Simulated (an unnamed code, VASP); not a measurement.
## YSb in two plane-wave programs

Wanted: the spread between two codes on one cell, functional and k mesh. The cell is taken from a series of VASP runs on this material, whose earlier steps may have relaxed, scaled or displaced it; both programs get it as it stands.

Calculated with the unnamed code; plane waves, with VASP 6.6.1 beside it; relaxation of cell and atoms at r2SCAN with rVV10.

### 1. Starting point

It takes space group Fm-3m (No. 225, cubic). Conventional cell: a = 6.190 Å, b = 6.190 Å, c = 6.190 Å, α = 90.00°, β = 90.00°, γ = 90.00°. Nearest to Sb lie 6 Y at 3.10 Å. Nearest to Y lie 6 Sb at 3.10 Å. Farther neighbours are not listed.

Coordinates:

```cif
data_structure
_symmetry_space_group_name_H-M 'Fm-3m'
_symmetry_Int_Tables_number 225
_cell_length_a 6.1900
_cell_length_b 6.1900
_cell_length_c 6.1900
_cell_angle_alpha 90.000
_cell_angle_beta 90.000
_cell_angle_gamma 90.000
_cell_volume 237.18
loop_
_atom_site_label
_atom_site_type_symbol
_atom_site_symmetry_multiplicity
_atom_site_Wyckoff_symbol
_atom_site_fract_x
_atom_site_fract_y
_atom_site_fract_z
_atom_site_occupancy
Sb1 Sb 4 a 0.00000 0.00000 0.00000 1
Y1 Y 4 b 0.50000 0.00000 0.00000 1
```

### 2. VASP: relaxation of cell and atoms, r2SCAN with rVV10

The relaxed volume is the usual yardstick between codes: its relative difference is about their pressure difference at one cell divided by the bulk modulus.

Lines of VASP's logs that name or quote its potential files are left out.

Input file INCAR:

```
SYSTEM = YSb
PREC = Accurate
ENCUT = 450
EDIFF = 1E-06
NELM = 100
ISMEAR = 0
SIGMA = 0.03
LREAL = .FALSE.
ALGO = Normal
METAGGA = R2SCAN
LUSE_VDW = .TRUE.
IVDW_NL = 2
BPARAM = 11.95
CPARAM = 0.0093
LASPH = .TRUE.
LORBIT = 11
LWAVE = .FALSE.
LCHARG = .FALSE.
KPAR = 2
IBRION = 2
NSW = 50
ISIF = 3
EDIFFG = -0.01
```

Input file POSCAR:

```
YSb
1.0
    0.0000000000      3.0950000000      3.0950000000
    3.0950000000      0.0000000000      3.0950000000
    3.0950000000      3.0950000000      0.0000000000
Sb Y
1 1
Direct
    0.0000000000      0.0000000000      0.0000000000
    0.5000000000      0.5000000000      0.5000000000
```

Input file KPOINTS:

```
Automatic mesh
0
Gamma
6 6 6
0 0 0
```

PAW data sets: Sb and Y_sv (PBE family, release 64).

On the command line:

```console
$ mpirun -np 2 vasp_std
```

Numbers of over 12 decimals in the logs are rounded to 6 here.

The program printed:

```text
[banner, memory and clock lines left out]
running    2 mpi-ranks, on    1 nodes
 distrk:  each k-point on    1 cores,    2 groups
 distr:  one band on    1 cores,    1 groups

 POSCAR found type information on POSCAR SbY
 POSCAR found :  2 types and       2 ions
|                                                                             |
|               ----> ADVICE to this user running VASP <----                  |
|                                                                             |
|     You have switched on vdW-DFT.                                           |
|     This routine was written and supplied by Jiri Klimes. We recommend      |
|     that you carefully read and cite the following publications:            |
|       J. Klimes, D.R. Bowler, A. Michelides                                 |
|          J. Phys.: Cond Matt. 22 022201 (2010)                              |
|       J. Klimes, D.R. Bowler, A. Michelides                                 |
|          Phys. Rev. B. 83, 195131 (2011)                                    |
|     and references therein.                                                 |
|                                                                             |

|                                                                             |
|               ----> ADVICE to this user running VASP <----                  |
|                                                                             |
|     You enforced a specific xc type in the INCAR file but a different       |
|     [... a line on the potential file left out ...]
|     I HOPE YOU KNOW WHAT YOU ARE DOING!                                     |
|                                                                             |

 LDA part: xc-table for (None), standard interpolation
 POSCAR, INCAR and KPOINTS ok, starting setup
 FFT: planning ... GRIDC
 FFT: planning ... GRID_SOFT
 FFT: planning ... GRID
 WAVECAR not read
 entering main loop
       N       E                     dE             d eps       ncg     rms          rms(c)
Total rVV10 correction in eV:      0.3792031    20.3187246
Total rVV10 correction in eV:      0.3792031    20.3187246
DAV:   1     0.149551414372E+02    0.14955E+02   -0.69468E+03   384   0.107E+03
DAV:   2    -0.474070737540E+02   -0.62362E+02   -0.58005E+02   444   0.231E+02
DAV:   3    -0.523416814070E+02   -0.49346E+01   -0.48631E+01   728   0.450E+01
DAV:   4    -0.524716617807E+02   -0.12998E+00   -0.12963E+00   492   0.747E+00
DAV:   5    -0.524756361761E+02   -0.39744E-02   -0.39739E-02   572   0.114E+00    0.257E+01
Total rVV10 correction in eV:      0.3767537    20.3187248
Total rVV10 correction in eV:      0.3767537    20.3187248
DAV:   6    -0.485065993981E+02    0.39690E+01   -0.24874E+00   552   0.116E+01    0.175E+01
Total rVV10 correction in eV:      0.3802817    20.3187248
Total rVV10 correction in eV:      0.3802817    20.3187248
DAV:   7    -0.484797320348E+02    0.26867E-01   -0.20998E+00   480   0.896E+00    0.423E+00
Total rVV10 correction in eV:      0.3793571    20.3187247
Total rVV10 correction in eV:      0.3793571    20.3187247
DAV:   8    -0.484198691716E+02    0.59863E-01   -0.17449E-01   452   0.287E+00    0.159E+00
Total rVV10 correction in eV:      0.3791501    20.3187247
Total rVV10 correction in eV:      0.3791501    20.3187247
DAV:   9    -0.484087595806E+02    0.11110E-01   -0.71746E-02   476   0.172E+00    0.456E-01
Total rVV10 correction in eV:      0.3791510    20.3187247
Total rVV10 correction in eV:      0.3791510    20.3187247
DAV:  10    -0.484088272233E+02   -0.67643E-04   -0.14102E-03   496   0.316E-01    0.116E-01
Total rVV10 correction in eV:      0.3791801    20.3187247
Total rVV10 correction in eV:      0.3791801    20.3187247
DAV:  11    -0.484089397020E+02   -0.11248E-03   -0.15419E-04   536   0.122E-01    0.388E-02
Total rVV10 correction in eV:      0.3791708    20.3187247
Total rVV10 correction in eV:      0.3791708    20.3187247
DAV:  12    -0.484089349442E+02    0.47578E-05   -0.58036E-05   476   0.525E-02    0.137E-02
Total rVV10 correction in eV:      0.3791862    20.3187247
Total rVV10 correction in eV:      0.3791862    20.3187247
DAV:  13    -0.484089363726E+02   -0.14284E-05   -0.40761E-06   484   0.160E-02    0.307E-03
Total rVV10 correction in eV:      0.3791857    20.3187247
Total rVV10 correction in eV:      0.3791857    20.3187247
DAV:  14    -0.484089363015E+02    0.71081E-07   -0.24907E-07   288   0.413E-03
Total rVV10 correction in eV:      0.3791840    20.3187247
Total rVV10 correction in eV:      0.3791840    20.3187247
Total rVV10 correction in eV:      0.3791843    20.3187247
Total rVV10 correction in eV:      0.3791843    20.3187247
   1 F= -.48408936E+02 E0= -.48408936E+02  d E =-.484089E+02
 curvature:   0.00 expect dE= 0.000E+00 dE for cont linesearch  0.000E+00
 trial: gam= 0.00000 g(F)=  0.255E-60 g(S)=  0.111E-03 ort = 0.000E+00 (trialstep = 0.100E+01)
 search vector abs. value=  0.111E-03
 bond charge predicted
       N       E                     dE             d eps       ncg     rms          rms(c)
Total rVV10 correction in eV:      0.3791847    20.3187247
Total rVV10 correction in eV:      0.3791847    20.3187247
DAV:   1    -0.484094132263E+02   -0.47685E-03   -0.12079E-02   400   0.897E-01    0.148E-01
Total rVV10 correction in eV:      0.3795184    20.3187247
Total rVV10 correction in eV:      0.3795184    20.3187247
DAV:   2    -0.484091275539E+02    0.28567E-03   -0.15595E-03   468   0.321E-01    0.932E-02
Total rVV10 correction in eV:      0.3798176    20.3187247
Total rVV10 correction in eV:      0.3798176    20.3187247
DAV:   3    -0.484089428371E+02    0.18472E-03   -0.95624E-04   604   0.206E-01    0.109E-01
Total rVV10 correction in eV:      0.3797883    20.3187247
Total rVV10 correction in eV:      0.3797883    20.3187247
DAV:   4    -0.484089395715E+02    0.32656E-05   -0.52142E-05   512   0.630E-02    0.650E-02
Total rVV10 correction in eV:      0.3798363    20.3187247
Total rVV10 correction in eV:      0.3798363    20.3187247
DAV:   5    -0.484089468048E+02   -0.72332E-05   -0.29305E-05   720   0.253E-02    0.670E-03
Total rVV10 correction in eV:      0.3798376    20.3187247
Total rVV10 correction in eV:      0.3798376    20.3187247
DAV:   6    -0.484089461073E+02    0.69745E-06   -0.15909E-06   384   0.103E-02
Total rVV10 correction in eV:      0.3798416    20.3187247
Total rVV10 correction in eV:      0.3798416    20.3187247
Total rVV10 correction in eV:      0.3798417    20.3187247
Total rVV10 correction in eV:      0.3798417    20.3187247
   2 F= -.48408946E+02 E0= -.48408946E+02  d E =-.980579E-05
 trial-energy change:   -0.000010  1 .order   -0.000012   -0.000111    0.000087
 step:   0.5601(harm=  0.5601)  dis= 0.00000  next Energy=   -48.408967 (dE=-0.310E-04)
 bond charge predicted
       N       E                     dE             d eps       ncg     rms          rms(c)
Total rVV10 correction in eV:      0.3798417    20.3187247
Total rVV10 correction in eV:      0.3798417    20.3187247
DAV:   1    -0.484090574694E+02   -0.11066E-03   -0.23746E-03   408   0.396E-01    0.675E-02
Total rVV10 correction in eV:      0.3796944    20.3187247
Total rVV10 correction in eV:      0.3796944    20.3187247
DAV:   2    -0.484089982443E+02    0.59225E-04   -0.30723E-04   468   0.144E-01    0.416E-02
Total rVV10 correction in eV:      0.3795616    20.3187247
Total rVV10 correction in eV:      0.3795616    20.3187247
DAV:   3    -0.484089610590E+02    0.37185E-04   -0.18836E-04   608   0.925E-02    0.487E-02
Total rVV10 correction in eV:      0.3795766    20.3187247
Total rVV10 correction in eV:      0.3795766    20.3187247
DAV:   4    -0.484089611229E+02   -0.63876E-07   -0.11341E-05   524   0.290E-02    0.282E-02
Total rVV10 correction in eV:      0.3795546    20.3187247
Total rVV10 correction in eV:      0.3795546    20.3187247
DAV:   5    -0.484089641104E+02   -0.29876E-05   -0.58871E-06   632   0.108E-02    0.281E-03
Total rVV10 correction in eV:      0.3795546    20.3187247
Total rVV10 correction in eV:      0.3795546    20.3187247
DAV:   6    -0.484089642985E+02   -0.18802E-06   -0.56348E-07   224   0.499E-03
Total rVV10 correction in eV:      0.3795526    20.3187247
Total rVV10 correction in eV:      0.3795526    20.3187247
Total rVV10 correction in eV:      0.3795527    20.3187247
Total rVV10 correction in eV:      0.3795527    20.3187247
   3 F= -.48408964E+02 E0= -.48408964E+02  d E =-.279969E-04
 curvature:  -0.28 expect dE=-0.950E-07 dE for cont linesearch -0.950E-07
 trial: gam=-0.05229 g(F)=  0.267E-60 g(S)=  0.339E-06 ort = 0.613E-05 (trialstep = 0.912E+00)
 search vector abs. value=  0.114E-08
 reached required accuracy - stopping structural energy minimisation
```

Parts of OUTCAR (step 2):

```text
ion  position               nearest neighbor table
   1  0.000  0.000  0.000-   2 3.10   2 3.10   2 3.10   2 3.10   2 3.10   2 3.10
   2  0.500  0.500  0.500-   1 3.10   1 3.10   1 3.10   1 3.10   1 3.10   1 3.10

  LATTYP: Found a face centered cubic cell.
 ALAT       =     6.1900000000

 Subroutine GETGRP returns: Found 48 space group operations
 (whereof 48 operations were pure point group operations)

The static configuration has the point symmetry O_h .

 Found     16 irreducible k-points:

   k-points           NKPTS =     16   k-points in BZ     NKDIM =     16   number of bands    NBANDS=     12

   dimension x,y,z NGX =    30 NGY =   30 NGZ =   30
   dimension x,y,z NGXF=    60 NGYF=   60 NGZF=   60

   ENCUT  =  450.0 eV  33.07 Ry    5.75 a.u.   7.57  7.57  7.57*2*pi/ulx,y,z

   NELECT =      16.0000    total number of electrons

 k-points in reciprocal lattice and weights: Automatic mesh
   0.00000000  0.00000000  0.00000000       0.005
   0.16666667  0.00000000  0.00000000       0.037
   0.33333333  0.00000000  0.00000000       0.037
   0.50000000  0.00000000  0.00000000       0.019
   0.16666667  0.16666667  0.00000000       0.028
   0.33333333  0.16666667  0.00000000       0.111
   0.50000000  0.16666667  0.00000000       0.111
  -0.33333333  0.16666667  0.00000000       0.111
  -0.16666667  0.16666667  0.00000000       0.056
[...]
-0.33333333  0.33333333  0.16666667       0.111
  -0.33333333  0.50000000  0.16666667       0.056

 average (electrostatic) potential at core
       1 -91.3888       2 -40.1308

 E-fermi :   4.9998

 k-point     1 :       0.0000    0.0000    0.0000
  band No.  band energies     occupation
      1     -39.3478      2.00000
      2     -18.6458      2.00000
      3     -18.6458      2.00000
      4     -18.6458      2.00000
      5      -5.1724      2.00000
      6       5.7477      0.00000
      7       5.7477      0.00000
      8       5.7477      0.00000
      9       6.4093      0.00000
     10       6.4093      0.00000
    ...

 k-point     2 :       0.1667    0.0000    0.0000
  band No.  band energies     occupation
    ...
      4     -18.6468      2.00000
      5      -4.8766      2.00000
      6       3.8304      2.00000
      7       4.5423      2.00000
      8       4.5423      2.00000
      9       6.8000      0.00000
     10       6.8000      0.00000
     11       7.0084      0.00000
     12       8.5232      0.00000

 k-point     3 :       0.3333    0.0000    0.0000
  band No.  band energies     occupation
    ...
      4     -18.6489      2.00000
      5      -4.1454      2.00000
      6       1.7085      2.00000
      7       3.5286      2.00000
      8       3.5286      2.00000
      9       7.5377      0.00000
     10       7.6474      0.00000
     11       7.6474      0.00000
     12      10.5815      0.00000

  Total        0.0021656      0.0021656      0.0021656      0.0000000     -0.0000000      0.0000000
  in kB        0.0584226      0.0584226      0.0584226      0.0000000     -0.0000000      0.0000000
  external PRESSURE =       0.0584226 kB  Pullay stress =       0.0000000 kB

  energy-cutoff  :      450.00
  volume of cell :       59.39
      direct lattice vectors                 reciprocal lattice vectors
    -0.000000000  3.096635801  3.096635801    -0.161465549  0.161465549  0.161465549
     3.096635801 -0.000000000  3.096635801     0.161465549 -0.161465549  0.161465549
     3.096635801  3.096635801 -0.000000000     0.161465549  0.161465549 -0.161465549

 POSITION                                       TOTAL-FORCE (eV/Angst)
 -----------------------------------------------------------------------------------
      0.00000      0.00000      0.00000        -0.000000     -0.000000     -0.000000
      3.09664      3.09664      3.09664         0.000000      0.000000      0.000000
 -----------------------------------------------------------------------------------
    total drift:                                0.000000     -0.000000      0.000000

  FREE ENERGIE OF THE ION-ELECTRON SYSTEM (eV)
  ---------------------------------------------------
  free  energy   TOTEN  =       -48.4089642985 eV

  energy  without entropy=      -48.4089642985  energy(sigma->0) =      -48.40896430

 reached required accuracy - stopping structural energy minimisation

 total charge
# of ion       s       p       d       f       tot
--------------------------------------------------
    1        1.092   1.493   0.012   0.000   2.597
    2        2.158   6.313   0.881   0.029   9.381
--------------------------------------------------
tot          3.249   7.807   0.893   0.029  11.978

[... 3 further parts left out ...]
```

The run keeps the 48 symmetry operations of its start, so it cannot find a distortion of lower symmetry.

[end of part 1 of 2]

[Lines on the potential files, build, host, timing and source positions are cut from VASP's logs without a mark.]

[Logs are printed without paths, hosts, clocks, repeated set-up lines and the standing remarks that a program may print on its own settings, such as how far it seeks lower states.]

[Hosts, paths, dates, database ids (printed as entryN), source tags and the programs' standing remarks are cut or masked in the printed files.]
